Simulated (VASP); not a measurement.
# YB6 (Pm-3m) in VASP: further runs

Runs on YB6. Level: PBEsol. Tasks: relaxation of cell and atoms, relaxation of the atoms.

Program: VASP 6.6.1. These are calculated values, not measurements. Logs are shortened: lines on timing, memory, paths and dates and some standing lists are left out, and cuts for length are marked.

### Step 1. Starting point

It takes space group Pm-3m (No. 221, cubic). Conventional cell: a = 4.113 Å, b = 4.113 Å, c = 4.113 Å, α = 90.00°, β = 90.00°, γ = 90.00°. Y (site symmetry m-3m) is surrounded by 24 B at 3.03 Å. B (site symmetry 4mm) is surrounded by 5 B at 1.70 Å.

### Step 2. Relaxation of cell and atoms, PBEsol

The input, INCAR:

```
SYSTEM = YB6
PREC = Accurate ; ENCUT = 700
EDIFF = 1E-7 ; ISMEAR = 0
SIGMA = 0.1 ; LREAL = .FALSE.
LASPH = .TRUE. ; NELM = 100
ALGO = Normal ; ISIF = 3
LWAVE = .FALSE. ; LCHARG = .FALSE.
GGA = PS ; IBRION = 2
NSW = 80 ; EDIFFG = -0.002
KPAR = 8
```

The input, KPOINTS:

```
Automatic mesh
0
G
  10 10 10
  0 0 0
```

The input, POSCAR:

```
YB6
1.0
    4.1130000000      0.0000000000      0.0000000000
    0.0000000000      4.1130000000      0.0000000000
    0.0000000000      0.0000000000      4.1130000000
Y B
1 6
Direct
    0.0000000000      0.0000000000      0.0000000000
    0.2070000000      0.5000000000      0.5000000000
    0.5000000000      0.2070000000      0.5000000000
    0.7930000000      0.5000000000      0.5000000000
    0.5000000000      0.7930000000      0.5000000000
    0.5000000000      0.5000000000      0.2070000000
    0.5000000000      0.5000000000      0.7930000000
```

Potentials or basis: VASP PAW PBE potentials, release 64 (Y_sv, B).

Started as:

```console
$ cat potpaw_PBE.64/Y_sv/POTCAR potpaw_PBE.64/B/POTCAR > POTCAR
$ mpirun -np 8 vasp_std > vasp.out
```

OUTCAR:

```text
SYSTEM = YB6
   PREC = Accurate
   ENCUT = 700
   EDIFF = 1E-7
   ISMEAR = 0
   LREAL = .FALSE.
   LASPH = .TRUE.
   NELM = 100
   ISIF = 3
   GGA = PS
   IBRION = 2
   NSW = 80
   EDIFFG = -0.002

 ion  position               nearest neighbor table
   1  0.000  0.000  0.000-   2 3.03   3 3.03   4 3.03   5 3.03   6 3.03   7 3.03   2 3.03   3 3.03
                             4 3.03   5 3.03   2 3.03   4 3.03   6 3.03   7 3.03   2 3.03   4 3.03
   2  0.207  0.500  0.500-   4 1.70   3 1.70   5 1.70   6 1.70   7 1.70   1 3.03   1 3.03   1 3.03
                             1 3.03
   3  0.500  0.207  0.500-   5 1.70   4 1.70   2 1.70   6 1.70   7 1.70   1 3.03   1 3.03   1 3.03
                             1 3.03
   4  0.793  0.500  0.500-   2 1.70   3 1.70   5 1.70   6 1.70   7 1.70   1 3.03   1 3.03   1 3.03
                             1 3.03
   5  0.500  0.793  0.500-   3 1.70   2 1.70   4 1.70   6 1.70   7 1.70   1 3.03   1 3.03   1 3.03
                             1 3.03
   6  0.500  0.500  0.207-   7 1.70   3 1.70   4 1.70   5 1.70   2 1.70   1 3.03   1 3.03   1 3.03
                             1 3.03
   7  0.500  0.500  0.793-   6 1.70   3 1.70   4 1.70   5 1.70   2 1.70   1 3.03   1 3.03   1 3.03
                             1 3.03

  LATTYP: Found a simple cubic cell.
 ALAT       =     4.1130000000

  Lattice vectors:

 A1 = (   4.1130000000,   0.0000000000,   0.0000000000)
 A2 = (   0.0000000000,   4.1130000000,   0.0000000000)
 A3 = (   0.0000000000,   0.0000000000,   4.1130000000)

Analysis of symmetry for initial positions (statically):
=====================================================================
 Subroutine PRICEL returns:
 Original cell was already a primitive cell.

 Routine SETGRP: Setting up the symmetry group for a
 simple cubic supercell.

 Subroutine GETGRP returns: Found 48 space group operations
 (whereof 48 operations were pure point group operations)
 out of a pool of 48 trial point group operations.

The static configuration has the point symmetry O_h .

Analysis of symmetry for dynamics (positions and initial velocities):
=====================================================================
 Subroutine PRICEL returns:
 Original cell was already a primitive cell.

 Routine SETGRP: Setting up the symmetry group for a
 simple cubic supercell.

 Subroutine GETGRP returns: Found 48 space group operations
 (whereof 48 operations were pure point group operations)
 out of a pool of 48 trial point group operations.

[... 122 lines left out ...]
   NUPDOWN=      -1.0000    fix difference up-down
   EMIN   =  10.00;   EMAX   =-10.00  energy-range for DOS
   EFERMI =   0.00;   METHOD = LEGACY
   ISMEAR =     0;   SIGMA  =   0.10  broadening in eV -4-tet -1-fermi 0-gaus
   EFERMI_NEDOS =   21; number of points for ismear=-14 and -15
   IALGO  =     38    algorithm
   IMIX   =      4    mixing-type and parameters
     AMIX     =   0.40;   BMIX     =  1.00
     AMIX_MAG =   1.60;   BMIX_MAG =  1.00
  volume/ion in A,a.u.               =       9.94        67.08
  Fermi-wavevector in a.u.,A,eV,Ry     =   1.222875  2.310899 20.346474  1.495424
  Thomas-Fermi vector in A             =   2.358006
   LORBIT       =      0    0 simple, 1 ext, 2 COOP (PROOUT), +10 PAW based schemes
   GGA     = PS    functional components
   LHFCALC =     F    Hartree Fock is set to
   AEXX    =    0.0000 exact exchange contribution
   IVDW    =     0    specifies the selected vdW correction
   LEPSILON=     F    determine dielectric tensor
   LRPA    =     F    only Hartree local field effects (RPA)
 conjugate gradient relaxation of ions
 non-spin polarized calculation
 Gauss-broadening in eV      SIGMA  =   0.10
  energy-cutoff  :      700.00
  volume of cell :       69.58
 maximum number of plane-waves:      2968
 NGX is ok and might be reduce to    36
   NGX = 17   NGY = 17   NGZ = 17

--------------------------------------- Ionic step        1  -------------------------------------------

 number of electron      29.0000000 magnetization

 Free energy of the ion-electron system (eV)
  ---------------------------------------------------
  ext. energy  EPLUGINS =         0.00000000
  ---------------------------------------------------
  free energy    TOTEN  =       -51.62432817 eV

  energy without entropy =      -51.61950608  energy(sigma->0) =      -51.62191712

------------------------ aborting loop because EDIFF is reached ----------------------------------------

  FORCE on cell =-STRESS in cart. coord.  units (eV):
  Direction    XX          YY          ZZ          XY          YZ          ZX
  --------------------------------------------------------------------------------------
  -------------------------------------------------------------------------------------
  Total       -0.7322121     -0.7322121     -0.7322121      0.0000000      0.0000000     -0.0000000
  in kB      -16.8605345    -16.8605345    -16.8605345      0.0000000      0.0000000     -0.0000000
  external PRESSURE =     -16.8605345 kB  Pullay stress =       0.0000000 kB
[... 274 lines left out ...]
--------------------------------------- Ionic step        8  -------------------------------------------

 number of electron      29.0000000 magnetization

 Free energy of the ion-electron system (eV)
  ---------------------------------------------------
  ext. energy  EPLUGINS =         0.00000000
  ---------------------------------------------------
  free energy    TOTEN  =       -51.86950640 eV

  energy without entropy =      -51.86429869  energy(sigma->0) =      -51.86690254

 E-fermi :   6.5296     XC(G=0): -11.3366

 val. band max:        6.5114690627   @ k =   0.2000   0.2000   0.0000
 cond. band min:       6.5396302366   @ k =   0.4000   0.3000   0.1000
 fundamental gap:      0.0281611738
 Fermi energy:         6.5296367306

 k-point     1 :       0.0000    0.0000    0.0000
  band No.  band energies     occupation
      1     -37.4894      2.00000
      2     -17.4434      2.00000
      3     -17.4434      2.00000
      4     -17.4434      2.00000
      5      -9.5764      2.00000
      6      -2.1089      2.00000
[... 481 lines left out ...]
      5      -9.2184      2.00000
      6      -3.9773      2.00000
[... 10 lines left out ...]
     17       8.2432      0.00000
     18       8.4256      0.00000

 [... further k-points ...]

------------------------ aborting loop because EDIFF is reached ----------------------------------------

  FORCE on cell =-STRESS in cart. coord.  units (eV):
  Direction    XX          YY          ZZ          XY          YZ          ZX
  --------------------------------------------------------------------------------------
  -------------------------------------------------------------------------------------
  Total        0.0001681      0.0001681      0.0001681     -0.0000000     -0.0000000      0.0000000
  in kB        0.0039739      0.0039739      0.0039739     -0.0000000     -0.0000000      0.0000000
  external PRESSURE =       0.0039739 kB  Pullay stress =       0.0000000 kB
[... 22 lines left out ...]
  FREE ENERGIE OF THE ION-ELECTRON SYSTEM (eV)
  ---------------------------------------------------
  free  energy   TOTEN  =       -51.8695064003 eV

  energy  without entropy=      -51.8642986876  energy(sigma->0) =      -51.86690254

 reached required accuracy - stopping structural energy minimisation
```

OSZICAR:

```text
N       E                     dE             d eps       ncg     rms          rms(c)
DAV:   1     0.128235668556E+03    0.12824E+03   -0.17005E+04  2016   0.189E+03
DAV:   2    -0.544144392436E+02   -0.18265E+03   -0.17878E+03  2764   0.332E+02
[... 75 lines left out ...]
   7 F= -.51869368E+02 E0= -.51866767E+02  d E =0.102805E-03
       N       E                     dE             d eps       ncg     rms          rms(c)
DAV:   1    -0.518695391705E+02   -0.17154E-03   -0.61519E-03  2050   0.467E-01    0.348E-02
DAV:   2    -0.518695140895E+02    0.25081E-04   -0.18051E-04  2706   0.933E-02    0.161E-02
DAV:   3    -0.518695064283E+02    0.76612E-05   -0.46049E-05  2184   0.360E-02    0.372E-03
DAV:   4    -0.518695064488E+02   -0.20435E-07   -0.47355E-06  2312   0.134E-02    0.223E-03
DAV:   5    -0.518695064003E+02    0.48451E-07   -0.36479E-07  2050   0.362E-03
   8 F= -.51869506E+02 E0= -.51866903E+02  d E =-.359741E-04
```

CONTCAR:

```text
YB6
   1.00000000000000
     4.0772102922522393    0.0000000000000000   -0.0000000000000000
     0.0000000000000000    4.0772102922522393   -0.0000000000000000
     0.0000000000000000    0.0000000000000000    4.0772102922522393
  Y               B
     1     6
Direct
     0.0000000000000000    0.0000000000000000    1.0000000000000000
     0.1987109728084380    0.5000000000000000    0.5000000000000000
     0.5000000000000000    0.1987109728084380    0.5000000000000000
     0.8012890271915619    0.5000000000000000    0.5000000000000000
     0.5000000000000000    0.8012890271915619    0.5000000000000000
     0.5000000000000000    0.5000000000000000    0.1987109728084380
     0.5000000000000000    0.5000000000000000    0.8012890271915619

  0.00000000E+00  0.00000000E+00  0.00000000E+00
  0.00000000E+00  0.00000000E+00  0.00000000E+00
  0.00000000E+00  0.00000000E+00  0.00000000E+00
  0.00000000E+00  0.00000000E+00  0.00000000E+00
  0.00000000E+00  0.00000000E+00  0.00000000E+00
  0.00000000E+00  0.00000000E+00  0.00000000E+00
  0.00000000E+00  0.00000000E+00  0.00000000E+00
```

It took 53 s on 8 MPI ranks of AMD EPYC 9R45 (Zen 5), shared host; peak memory 0.33 GiB.

Results:

```
Free energy                            : -51.8695 eV
Relaxed volume                         : 9.68 Å³/atom
Relaxed cell                           : a = 4.077 Å, b = 4.077 Å, c = 4.077 Å, α = 90.00°, β = 90.00°, γ = 90.00°
Space group after relaxing (to 0.05 Å) : Pm-3m (No. 221)
Energy gained by relaxing              : 35.0 meV/atom
Ionic steps                            : 8
Pressure after relaxing                : 0.0 GPa
Band gap on the k mesh                 : none (metal or under the smearing width)
```

Step by step:
```csv
step,energy change (eV),largest force (eV/Å),pressure (GPa),volume (Å³)
1,0.0000,2.2337,-1.69,69.58
2,1.0173,5.9326,-0.07,68.53
3,-0.2280,0.0612,-3.70,69.24
4,-0.2280,0.0131,-3.68,69.25
5,-0.2431,0.0372,1.29,67.28
6,-0.2451,0.0299,-0.03,67.78
7,-0.2450,0.0589,0.05,67.77
8,-0.2452,0.0001,0.00,67.78
```

Final structure:
```cif
data_structure
_symmetry_space_group_name_H-M 'P 1'
_symmetry_Int_Tables_number 1
_cell_length_a 4.0772
_cell_length_b 4.0772
_cell_length_c 4.0772
_cell_angle_alpha 90.000
_cell_angle_beta 90.000
_cell_angle_gamma 90.000
_cell_volume 67.78
loop_
_atom_site_label
_atom_site_type_symbol
_atom_site_fract_x
_atom_site_fract_y
_atom_site_fract_z
_atom_site_occupancy
Y1 Y 0.00000 0.00000 0.00000 1
B1 B 0.19871 0.50000 0.50000 1
B2 B 0.50000 0.19871 0.50000 1
B3 B 0.80129 0.50000 0.50000 1
B4 B 0.50000 0.80129 0.50000 1
B5 B 0.50000 0.50000 0.19871 1
B6 B 0.50000 0.50000 0.80129 1
```

Levels at points of the mesh, in eV from the Fermi level:
```
           k point  band 11  band 12  band 13  band 14  band 15  band 16  band 17  band 18
(0.00, 0.00, 0.00)    -7.08    -1.98    -1.98    -1.98     1.02     1.02     1.10     1.10
(0.50, 0.00, 0.00)    -3.92    -3.92    -3.37    -2.65    -1.31     1.21     1.21     1.53
(0.50, 0.50, 0.00)    -4.63    -4.63    -2.99    -2.99     1.54     1.54     1.90     2.35
(0.50, 0.50, 0.50)    -5.94    -2.53    -2.53    -2.53     2.62     2.88     2.88     3.20
```

Caveat: the PAW data sets were made with another functional, which shifts forces and pressure a little.

### Step 3. Relaxation of cell and atoms, PBEsol

This run uses another cell than the first one, of 9.68 Å³/atom, 0.974 times its volume.

INCAR is that of step 2.

KPOINTS is that of step 2.

The input, POSCAR:

```
YB6                                     
1.0
    4.0772102923      0.0000000000     -0.0000000000
    0.0000000000      4.0772102923     -0.0000000000
    0.0000000000      0.0000000000      4.0772102923
  Y               B             
     1     6
Direct
     0.0000000000000000    0.0000000000000000    1.0000000000000000
     0.1987109728084380    0.5000000000000000    0.5000000000000000
     0.5000000000000000    0.1987109728084380    0.5000000000000000
     0.8012890271915619    0.5000000000000000    0.5000000000000000
     0.5000000000000000    0.8012890271915619    0.5000000000000000
     0.5000000000000000    0.5000000000000000    0.1987109728084380
     0.5000000000000000    0.5000000000000000    0.8012890271915619
```

Potentials or basis: VASP PAW PBE potentials, release 64 (Y_sv, B).

Started as:

```console
$ cat potpaw_PBE.64/Y_sv/POTCAR potpaw_PBE.64/B/POTCAR > POTCAR
$ mpirun -np 8 vasp_std > vasp.out
```

It took 12 s on 8 MPI ranks of AMD EPYC 9R45 (Zen 5), shared host; peak memory 0.29 GiB.

The run converged. Its results:

```yaml
Free_energy: -51.8691 eV
Pressure_after_relaxing: 0.0 GPa
Band_gap_on_the_k_mesh: none (metal or under the smearing width)
```

Final structure:
```xyz
7
Lattice="4.0772 0.0000 0.0000 0.0000 4.0772 0.0000 0.0000 0.0000 4.0772" Properties=species:S:1:pos:R:3 pbc="T T T"
Y     0.0000    0.0000    0.0000
B     0.8102    2.0386    2.0386
B     2.0386    0.8102    2.0386
B     3.2670    2.0386    2.0386
B     2.0386    3.2670    2.0386
B     2.0386    2.0386    0.8102
B     2.0386    2.0386    3.2670
```

Levels at points of the mesh, in eV from the Fermi level:
```csv
k point,band 12,band 13,band 14,band 15,band 16,band 17
"(0.00, 0.00, 0.00)",-1.98,-1.98,-1.98,1.02,1.02,1.10
"(0.50, 0.00, 0.00)",-3.92,-3.37,-2.65,-1.31,1.21,1.21
"(0.50, 0.50, 0.00)",-4.63,-2.99,-2.99,1.54,1.54,1.90
"(0.50, 0.50, 0.50)",-2.53,-2.53,-2.53,2.62,2.88,2.88
```

Caveat: the relaxation stopped at its first step, so nothing moved; the PAW data sets were made with another functional, which shifts forces and pressure a little.

### Step 4. Relaxation of the atoms, PBEsol

This run uses another cell than the first one, of 9.68 Å³/atom, 0.974 times its volume.

Edit INCAR of step 3 so:

```diff
@@ -5,3 +5,3 @@
 LASPH = .TRUE. ; NELM = 100
-ALGO = Normal ; ISIF = 3
+ALGO = Normal ; ISIF = 2
 LWAVE = .FALSE. ; LCHARG = .FALSE.
```

KPOINTS is that of step 3.

The input, POSCAR:

```
YB6                                     
1.0
    4.0772102923      0.0000000000      0.0000000000
    0.0000000000      4.0772102923      0.0000000000
    0.0000000000      0.0000000000      4.0772102923
  Y               B             
     1     6
Direct
     0.0000000000000000    0.0000000000000000    0.0000000000000000
     0.1987109728084349    0.5000000000000000    0.5000000000000000
     0.5000000000000000    0.1987109728084349    0.5000000000000000
     0.8012890271915651    0.5000000000000000    0.5000000000000000
     0.5000000000000000    0.8012890271915651    0.5000000000000000
     0.5000000000000000    0.5000000000000000    0.1987109728084349
     0.5000000000000000    0.5000000000000000    0.8012890271915651
```

Started as:

```console
$ cat potpaw_PBE.64/Y_sv/POTCAR potpaw_PBE.64/B/POTCAR > POTCAR
$ mpirun -np 8 vasp_std > vasp.out
```

It took 12 s on 8 MPI ranks of AMD EPYC 9R45 (Zen 5), shared host; peak memory 0.29 GiB.

It converged, with:

```
Free energy             : -51.8691 eV
Pressure after relaxing : 0.0 GPa
Band gap on the k mesh  : none (metal or under the smearing width)
```

Final structure:
```
Y B
1.0
     4.07721    0.00000    0.00000
     0.00000    4.07721    0.00000
     0.00000    0.00000    4.07721
Y B
1 6
Direct
  0.00000 0.00000 0.00000
  0.19871 0.50000 0.50000
  0.50000 0.19871 0.50000
  0.80129 0.50000 0.50000
  0.50000 0.80129 0.50000
  0.50000 0.50000 0.19871
  0.50000 0.50000 0.80129
```

Levels at points of the mesh, in eV from the Fermi level:
```csv
k point,band 10,band 11,band 12,band 13,band 14,band 15,band 16,band 17,band 18
"(0.00, 0.00, 0.00)",-7.08,-7.08,-1.98,-1.98,-1.98,1.02,1.02,1.10,1.10
"(0.50, 0.00, 0.00)",-6.50,-3.92,-3.92,-3.37,-2.65,-1.31,1.21,1.21,1.59
"(0.50, 0.50, 0.00)",-6.81,-4.63,-4.63,-2.99,-2.99,1.54,1.54,1.90,2.35
"(0.50, 0.50, 0.50)",-5.94,-5.94,-2.53,-2.53,-2.53,2.62,2.88,2.88,3.20
```

Caveat: the relaxation stopped at its first step, so nothing moved; the PAW data sets were made with another functional, which shifts forces and pressure a little.

### Step 5. Relaxation of the atoms, PBEsol (a relaxed cell with its volume scaled by 0.97)

INCAR is that of step 4.

KPOINTS is that of step 4.

Edit POSCAR of step 4 so:

```diff
@@ -2,5 +2,5 @@
 1.0
-    4.0772102923      0.0000000000      0.0000000000
-    0.0000000000      4.0772102923      0.0000000000
-    0.0000000000      0.0000000000      4.0772102923
+    4.0360235340      0.0000000000      0.0000000000
+    0.0000000000      4.0360235340      0.0000000000
+    0.0000000000      0.0000000000      4.0360235340
   Y               B
```

Started as:

```console
$ cat potpaw_PBE.64/Y_sv/POTCAR potpaw_PBE.64/B/POTCAR > POTCAR
$ mpirun -np 8 vasp_std > vasp.out
```

It took 23 s on 8 MPI ranks of AMD EPYC 9R45 (Zen 5), shared host; peak memory 0.3 GiB.

The run converged. Its results:

| Item | Value |
| --- | --- |
| Free energy | -51.8333 eV |
| Energy gained by relaxing | 0.1 meV/atom |
| Ionic steps | 3 |
| Pressure after relaxing | 5.7 GPa |
| Band gap on the k mesh | none (metal or under the smearing width) |

Step by step:
| step | energy change (eV) | largest force (eV/Å) | pressure (GPa) |
| --- | --- | --- | --- |
| 1 | 0.0000 | 0.1190 | 5.78 |
| 2 | 0.0039 | 0.3455 | 5.48 |
| 3 | -0.0005 | 0.0000 | 5.69 |

Final structure:
```yaml
crystal:
  lattice:
    - [4.03602, 0.00000, 0.00000]
    - [0.00000, 4.03602, 0.00000]
    - [0.00000, 0.00000, 4.03602]
  atoms:
    - { symbol: Y, position: [0.00000, 0.00000, 0.00000] }
    - { symbol: B, position: [0.19835, 0.50000, 0.50000] }
    - { symbol: B, position: [0.50000, 0.19835, 0.50000] }
    - { symbol: B, position: [0.80165, 0.50000, 0.50000] }
    - { symbol: B, position: [0.50000, 0.80165, 0.50000] }
    - { symbol: B, position: [0.50000, 0.50000, 0.19835] }
    - { symbol: B, position: [0.50000, 0.50000, 0.80165] }
```

Levels at points of the mesh, in eV from the Fermi level:
| k point | band 11 | band 12 | band 13 | band 14 | band 15 | band 16 | band 17 | band 18 |
| --- | --- | --- | --- | --- | --- | --- | --- | --- |
| (0.00, 0.00, 0.00) | -7.16 | -2.01 | -2.01 | -2.01 | 1.08 | 1.10 | 1.10 | 1.10 |
| (0.50, 0.00, 0.00) | -3.99 | -3.99 | -3.41 | -2.75 | -1.32 | 1.28 | 1.28 | 1.59 |
| (0.50, 0.50, 0.00) | -4.74 | -4.74 | -3.03 | -3.03 | 1.59 | 1.59 | 1.98 | 2.44 |
| (0.50, 0.50, 0.50) | -6.04 | -2.56 | -2.56 | -2.56 | 2.78 | 3.01 | 3.01 | 3.37 |

Caveat: the PAW data sets were made with another functional, which shifts forces and pressure a little.

### Step 6. Summary

```csv
task,cell,gap on the mesh (eV),pressure (GPa)
relaxation of cell and atoms,relaxed,none,0.0
relaxation of the atoms,atoms relaxed,none,0.0
relaxation of the atoms,atoms relaxed from: a relaxed cell with its volume scaled by 0.97,none,5.7
```

Alike in all rows: level PBEsol; potentials or basis VASP PAW PBE potentials, release 64 (Y_sv, B); no spin polarisation; k mesh 10 × 10 × 10; cutoff (eV) 700; smearing gaussian 0.1 eV.

Caveats: the PAW data sets were made with another functional, which shifts forces and pressure a little; the relaxation stopped at its first step, so nothing moved (some runs).

Absolute energies hang on the potentials; compare differences alone.
